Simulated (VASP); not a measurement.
# InAg3 (Pm-3m) in VASP: relaxation of the atoms with r2SCAN

Aim: the relaxation of the atoms of InAg3 with r2SCAN.

Everything below comes from runs of VASP 6.6.1. Logs are shortened: lines on timing, memory, paths and dates and some standing lists are left out, and cuts for length are marked.

## 1. The cell of the first run

It takes space group Pm-3m (No. 221, cubic). Conventional cell: a = 4.269 Å, b = 4.269 Å, c = 4.269 Å, α = 90.00°, β = 90.00°, γ = 90.00°. In (site symmetry m-3m) has 12 Ag at 3.02 Å within 4.0 Å. Ag (site symmetry 4/mmm) has 4 In at 3.02 Å and 8 Ag at 3.02 Å within 4.0 Å.

## 2. Relaxation of the atoms, r2SCAN

Input file POSCAR:

```
InAg3
1.0
    4.2691388700      0.0000000000      0.0000000000
    0.0000000000      4.2691388700      0.0000000000
    0.0000000000      0.0000000000      4.2691388700
In Ag
1 3
Direct
    0.0000000000      0.0000000000      0.0000000000
    0.0000000000      0.5000000000      0.5000000000
    0.5000000000      0.0000000000      0.5000000000
    0.5000000000      0.5000000000      0.0000000000
```

Input file INCAR.step1:

```
PREC = Accurate ; ENCUT = 520
ISMEAR = -1 ; SIGMA = 0.1
LREAL = False ; LASPH = True
NELM = 60 ; GGA = PE
ALGO = Normal ; EDIFF = 1E-4
LWAVE = True ; LCHARG = False
```

Input file INCAR.step2:

```
PREC = Accurate ; ENCUT = 520
EDIFF = 1E-6 ; ISMEAR = -1
SIGMA = 0.1 ; LREAL = False
LASPH = True ; NELM = 60
ALGO = Normal ; ISIF = 2
LWAVE = False ; LCHARG = False
METAGGA = R2SCAN ; LMIXTAU = True
IBRION = 2 ; NSW = 50
EDIFFG = -0.01 ; ISTART = 1
```

Input file KPOINTS:

```
Automatic mesh
0
Gamma
  8 8 8
```

Potentials or basis: VASP PAW PBE potentials, release 64 (In_d, Ag).

Command:

```
$ cat potpaw_PBE.64/In_d/POTCAR potpaw_PBE.64/Ag/POTCAR > POTCAR
$ cp INCAR.step1 INCAR
$ mpirun -np 1 vasp_std > vasp.out
$ cp INCAR.step2 INCAR
$ mpirun -np 1 vasp_std > vasp.out
```

OUTCAR:

```text
PREC = Accurate
   ENCUT = 520
   EDIFF = 1E-6
   ISMEAR = -1
   LREAL = False
   LASPH = True
   NELM = 60
   ISIF = 2
   METAGGA = R2SCAN
   IBRION = 2
   NSW = 50
   EDIFFG = -0.01
   ISTART = 1

 ion  position               nearest neighbor table
   1  0.000  0.000  0.000-   2 3.02   3 3.02   4 3.02   2 3.02   3 3.02   2 3.02   4 3.02   2 3.02
                             3 3.02   4 3.02   3 3.02   4 3.02
   2  0.000  0.500  0.500-   1 3.02   3 3.02   4 3.02   1 3.02   4 3.02   1 3.02   3 3.02   1 3.02
                             3 3.02   4 3.02   4 3.02   3 3.02
   3  0.500  0.000  0.500-   1 3.02   2 3.02   4 3.02   1 3.02   4 3.02   2 3.02   4 3.02   4 3.02
                             1 3.02   2 3.02   1 3.02   2 3.02
   4  0.500  0.500  0.000-   1 3.02   2 3.02   3 3.02   2 3.02   3 3.02   1 3.02   3 3.02   3 3.02
                             1 3.02   2 3.02   2 3.02   1 3.02

  LATTYP: Found a simple cubic cell.
 ALAT       =     4.2691388700

  Lattice vectors:

 A1 = (   4.2691388700,   0.0000000000,   0.0000000000)
 A2 = (   0.0000000000,   4.2691388700,   0.0000000000)
 A3 = (   0.0000000000,   0.0000000000,   4.2691388700)

Analysis of symmetry for initial positions (statically):
=====================================================================
 Subroutine PRICEL returns:
 Original cell was already a primitive cell.

 Routine SETGRP: Setting up the symmetry group for a
 simple cubic supercell.

 Subroutine GETGRP returns: Found 48 space group operations
 (whereof 48 operations were pure point group operations)
 out of a pool of 48 trial point group operations.

The static configuration has the point symmetry O_h .

Analysis of symmetry for dynamics (positions and initial velocities):
=====================================================================
 Subroutine PRICEL returns:
 Original cell was already a primitive cell.

 Routine SETGRP: Setting up the symmetry group for a
 simple cubic supercell.

 Subroutine GETGRP returns: Found 48 space group operations
 (whereof 48 operations were pure point group operations)
 out of a pool of 48 trial point group operations.

The dynamic configuration has the point symmetry O_h .

 Subroutine INISYM returns: Found 48 space group operations
 (whereof 48 operations are pure point group operations),
 and found     1 'primitive' translations

----------------------------------------------------------------------------------------

                                     Primitive cell

  volume of cell :      77.8074

  direct lattice vectors                    reciprocal lattice vectors
     4.269138870  0.000000000  0.000000000     0.234239276  0.000000000  0.000000000
     0.000000000  4.269138870  0.000000000     0.000000000  0.234239276  0.000000000
     0.000000000  0.000000000  4.269138870     0.000000000  0.000000000  0.234239276

  length of vectors
     4.269138870  4.269138870  4.269138870     0.234239276  0.234239276  0.234239276

  position of ions in fractional coordinates (direct lattice)
     0.000000000  0.000000000  0.000000000
     0.000000000  0.500000000  0.500000000
     0.500000000  0.000000000  0.500000000
     0.500000000  0.500000000  0.000000000

  ion indices of the primitive-cell ions
   primitive index   ion index
                 1           1
                 2           2
                 3           3
                 4           4

----------------------------------------------------------------------------------------

 KPOINTS: Automatic mesh

Automatic generation of k-mesh.
 Grid dimensions read from file:
 generate k-points for:    8    8    8

 Generating k-lattice:

  Cartesian coordinates                     Fractional coordinates (reciprocal lattice)
     0.029279910  0.000000000  0.000000000     0.125000000  0.000000000  0.000000000
     0.000000000  0.029279910  0.000000000     0.000000000  0.125000000  0.000000000
     0.000000000  0.000000000  0.029279910     0.000000000  0.000000000  0.125000000

  Length of vectors
     0.029279910  0.029279910  0.029279910

  Shift w.r.t. Gamma in fractional coordinates (k-lattice)
     0.000000000  0.000000000  0.000000000

 Subroutine IBZKPT returns following result:
 ===========================================

 Found     35 irreducible k-points:

 Following reciprocal coordinates:
            Coordinates               Weight
  0.000000  0.000000  0.000000      1.000000
  0.125000  0.000000  0.000000      6.000000
  0.250000  0.000000  0.000000      6.000000
  0.375000  0.000000  0.000000      6.000000
  0.500000  0.000000  0.000000      3.000000
  0.125000  0.125000  0.000000     12.000000
[... 16 lines left out ...]
  0.375000  0.375000  0.125000     24.000000
  0.500000  0.375000  0.125000     24.000000
 [... further k-points ...]
   k-points           NKPTS =     35   k-points in BZ     NKDIM =     35   number of bands    NBANDS=     27
   number of dos      NEDOS =    301   number of ions     NIONS =      4
   total plane-waves  NPLWV =  32768
   dimension x,y,z NGX =    32 NGY =   32 NGZ =   32
   dimension x,y,z NGXF=    64 NGYF=   64 NGZF=   64
   ions per type =               1   3
   NGX,Y,Z   is equivalent  to a cutoff of  12.46, 12.46, 12.46 a.u.
   NGXF,Y,Z  is equivalent  to a cutoff of  24.92, 24.92, 24.92 a.u.
 SYSTEM =  unknown system
   PREC   = accura    normal or accurate (medium, high low for compatibility)
   ISTART =      1    job   : 0-new  1-cont  2-samecut
   ICHARG =      0    charge: 1-file 2-atom 10-const
   ISPIN  =      1    spin polarized calculation?
   LNONCOLLINEAR =      F non collinear calculations
   LSORBIT =      F    spin-orbit coupling
   LASPH  =      T    aspherical Exc in radial PAW
   ENCUT  =  520.0 eV  38.22 Ry    6.18 a.u.   7.94  7.94  7.94*2*pi/ulx,y,z
   NELM   =     60;   NELMIN=  2; NELMDL=  0     # of ELM steps
   EDIFF  = 0.1E-05   stopping-criterion for ELM
   LREAL  =      F    real-space projection
   EDIFFG = -.1E-01   stopping-criterion for IOM
   NSW    =     50    number of steps for IOM
   IBRION =      2    ionic relax: 0-MD 1-quasi-New 2-CG
   NFREE  =      1    steps in history (QN), initial steepest desc. (CG)
   ISIF   =      2    stress and relaxation
   ISYM   =      2    0-nonsym 1-usesym 2-fastsym
   POTIM  = 0.5000    time-step for ionic-motion
   TEBEG  =    0.0;   TEEND  =   0.0 temperature during run
   PSTRESS=    0.0 pullay stress
   NELECT =      46.0000    total number of electrons
   NUPDOWN=      -1.0000    fix difference up-down
   EMIN   =  10.00;   EMAX   =-10.00  energy-range for DOS
   EFERMI =   0.00;   METHOD = LEGACY
   ISMEAR =    -1;   SIGMA  =   0.10  broadening in eV -4-tet -1-fermi 0-gaus
   EFERMI_NEDOS =   21; number of points for ismear=-14 and -15
   IALGO  =     38    algorithm
   IMIX   =      4    mixing-type and parameters
     AMIX     =   0.40;   BMIX     =  1.00
     AMIX_MAG =   1.60;   BMIX_MAG =  1.00
  volume/ion in A,a.u.               =      19.45       131.27
  Fermi-wavevector in a.u.,A,eV,Ry     =   1.374001  2.596486 25.686163  1.887880
  Thomas-Fermi vector in A             =   2.499467
   LORBIT       =      0    0 simple, 1 ext, 2 COOP (PROOUT), +10 PAW based schemes
   METAGGA = R2SCAN    functional components
   LHFCALC =     F    Hartree Fock is set to
   AEXX    =    0.0000 exact exchange contribution
   IVDW    =     0    specifies the selected vdW correction
   LEPSILON=     F    determine dielectric tensor
   LRPA    =     F    only Hartree local field effects (RPA)
 conjugate gradient relaxation of ions
 non-spin polarized calculation
  energy-cutoff  :      520.00
  volume of cell :       77.81
 maximum number of plane-waves:      2176
 NGX is ok and might be reduce to    32
   NGX = 15   NGY = 15   NGZ = 15

 number of electron      45.9999981 magnetization

 Free energy of the ion-electron system (eV)
  ---------------------------------------------------
  ext. energy  EPLUGINS =         0.00000000
  ---------------------------------------------------
  free energy    TOTEN  =       -86.75945207 eV

  energy without entropy =      -86.71185369  energy(sigma->0) =      -86.73565288

 E-fermi :   8.0960     XC(G=0): -12.3375

 val. band max:        8.0591246693   @ k =   0.5000   0.2500   0.0000
 cond. band min:       8.1067795500   @ k =   0.2500   0.1250   0.0000
 fundamental gap:      0.0476548807
 Fermi energy:         8.0959894957

 k-point     1 :       0.0000    0.0000    0.0000
  band No.  band energies     occupation
      1      -7.1716      2.00000
      2      -7.1716      2.00000
      3      -7.1483      2.00000
      4      -7.1483      2.00000
      5      -7.1483      2.00000
      6      -0.9631      2.00000
[... 19 lines left out ...]
     26      12.6339      0.00000
     27      12.6339      0.00000

 k-point     2 :       0.1250    0.0000    0.0000
  band No.  band energies     occupation
      1      -7.1692      2.00000
      2      -7.1628      2.00000
      3      -7.1476      2.00000
      4      -7.1466      2.00000
      5      -7.1466      2.00000
      6      -0.8206      2.00000
[... 19 lines left out ...]
     26      12.6888      0.00000
     27      13.4901      0.00000

 k-point     3 :       0.2500    0.0000    0.0000
  band No.  band energies     occupation
      1      -7.1634      2.00000
      2      -7.1459      2.00000
      3      -7.1427      2.00000
      4      -7.1427      2.00000
      5      -7.1417      2.00000
      6      -0.4060      2.00000
[... 19 lines left out ...]
     26      12.8677      0.00000
     27      14.8703      0.00000

 k-point     4 :       0.3750    0.0000    0.0000
  band No.  band energies     occupation
      1      -7.1575      2.00000
      2      -7.1442      2.00000
      3      -7.1387      2.00000
      4      -7.1387      2.00000
      5      -7.1204      2.00000
      6       0.2173      2.00000
[... 19 lines left out ...]
     26      13.2104      0.00000
     27      13.4701      0.00000
[... 516 lines left out ...]
      4      -7.1334      2.00000
      5      -7.0968      2.00000
      6       0.9338      2.00000
[... 19 lines left out ...]
     26      11.6659      0.00000
     27      14.6928      0.00000

 k-point    23 :       0.3750    0.3750    0.1250
  band No.  band energies     occupation
      1      -7.1627      2.00000
      2      -7.1427      2.00000
      3      -7.1420      2.00000
      4      -7.1279      2.00000
      5      -7.0910      2.00000
      6       0.9335      2.00000
[... 19 lines left out ...]
     26      13.0893      0.00000
     27      13.3466      0.00000

 k-point    24 :       0.5000    0.3750    0.1250
  band No.  band energies     occupation
      1      -7.1665      2.00000
      2      -7.1422      2.00000
      3      -7.1418      2.00000
      4      -7.1266      2.00000
      5      -7.0845      2.00000
      6       1.0415      2.00000
[... 19 lines left out ...]
     26      12.4542      0.00000
     27      13.8811      0.00000

 [... further k-points ...]
[... 5 lines left out ...]
  --------------------------------------------------------------------------------------
  -------------------------------------------------------------------------------------
  Total       -2.1477264     -2.1477264     -2.1477264     -0.0000000      0.0000000     -0.0000000
  in kB      -44.2250864    -44.2250864    -44.2250864     -0.0000000      0.0000000     -0.0000000
  external PRESSURE =     -44.2250864 kB  Pullay stress =       0.0000000 kB

 VOLUME and BASIS-vectors are now :
 -----------------------------------------------------------------------------
  energy-cutoff  :      520.00
  volume of cell :       77.81
      direct lattice vectors                 reciprocal lattice vectors
     4.269138870  0.000000000  0.000000000     0.234239276  0.000000000  0.000000000
     0.000000000  4.269138870  0.000000000     0.000000000  0.234239276  0.000000000
     0.000000000  0.000000000  4.269138870     0.000000000  0.000000000  0.234239276

 POSITION                                       TOTAL-FORCE (eV/Angst)
 -----------------------------------------------------------------------------------
      0.00000      0.00000      0.00000         0.000000      0.000000      0.000000
      0.00000      2.13457      2.13457         0.000000      0.000000      0.000000
      2.13457      0.00000      2.13457         0.000000      0.000000      0.000000
      2.13457      2.13457      0.00000         0.000000      0.000000      0.000000
 -----------------------------------------------------------------------------------
    total drift:                                0.000000     -0.000000     -0.000000

  FREE ENERGIE OF THE ION-ELECTRON SYSTEM (eV)
  ---------------------------------------------------
  free  energy   TOTEN  =       -86.7594520658 eV

  energy  without entropy=      -86.7118536860  energy(sigma->0) =      -86.73565288

 reached required accuracy - stopping structural energy minimisation
```

Run time: 4.9 min. Hardware: 1 thread of Oxide Virtual Turin-like, shared host; peak memory 0.19 GiB.

Results:

```yaml
Free_energy: -86.7595 eV
Pressure_after_relaxing: -4.4 GPa
Band_gap_on_the_k_mesh: zero (bands 23 and 24 overlap by 4.98 eV)
```

Final structure:
```cif
data_structure
_symmetry_space_group_name_H-M 'P 1'
_symmetry_Int_Tables_number 1
_cell_length_a 4.2691
_cell_length_b 4.2691
_cell_length_c 4.2691
_cell_angle_alpha 90.000
_cell_angle_beta 90.000
_cell_angle_gamma 90.000
_cell_volume 77.81
loop_
_atom_site_label
_atom_site_type_symbol
_atom_site_fract_x
_atom_site_fract_y
_atom_site_fract_z
_atom_site_occupancy
In1 In 0.00000 0.00000 0.00000 1
Ag1 Ag 0.00000 0.50000 0.50000 1
Ag2 Ag 0.50000 0.00000 0.50000 1
Ag3 Ag 0.50000 0.50000 0.00000 1
```

Caveat: the relaxation stopped at its first step, so nothing moved; the PAW data sets were made with another functional, which shifts forces and pressure a little; spin-orbit coupling is left out, which moves the levels of the heavy elements.
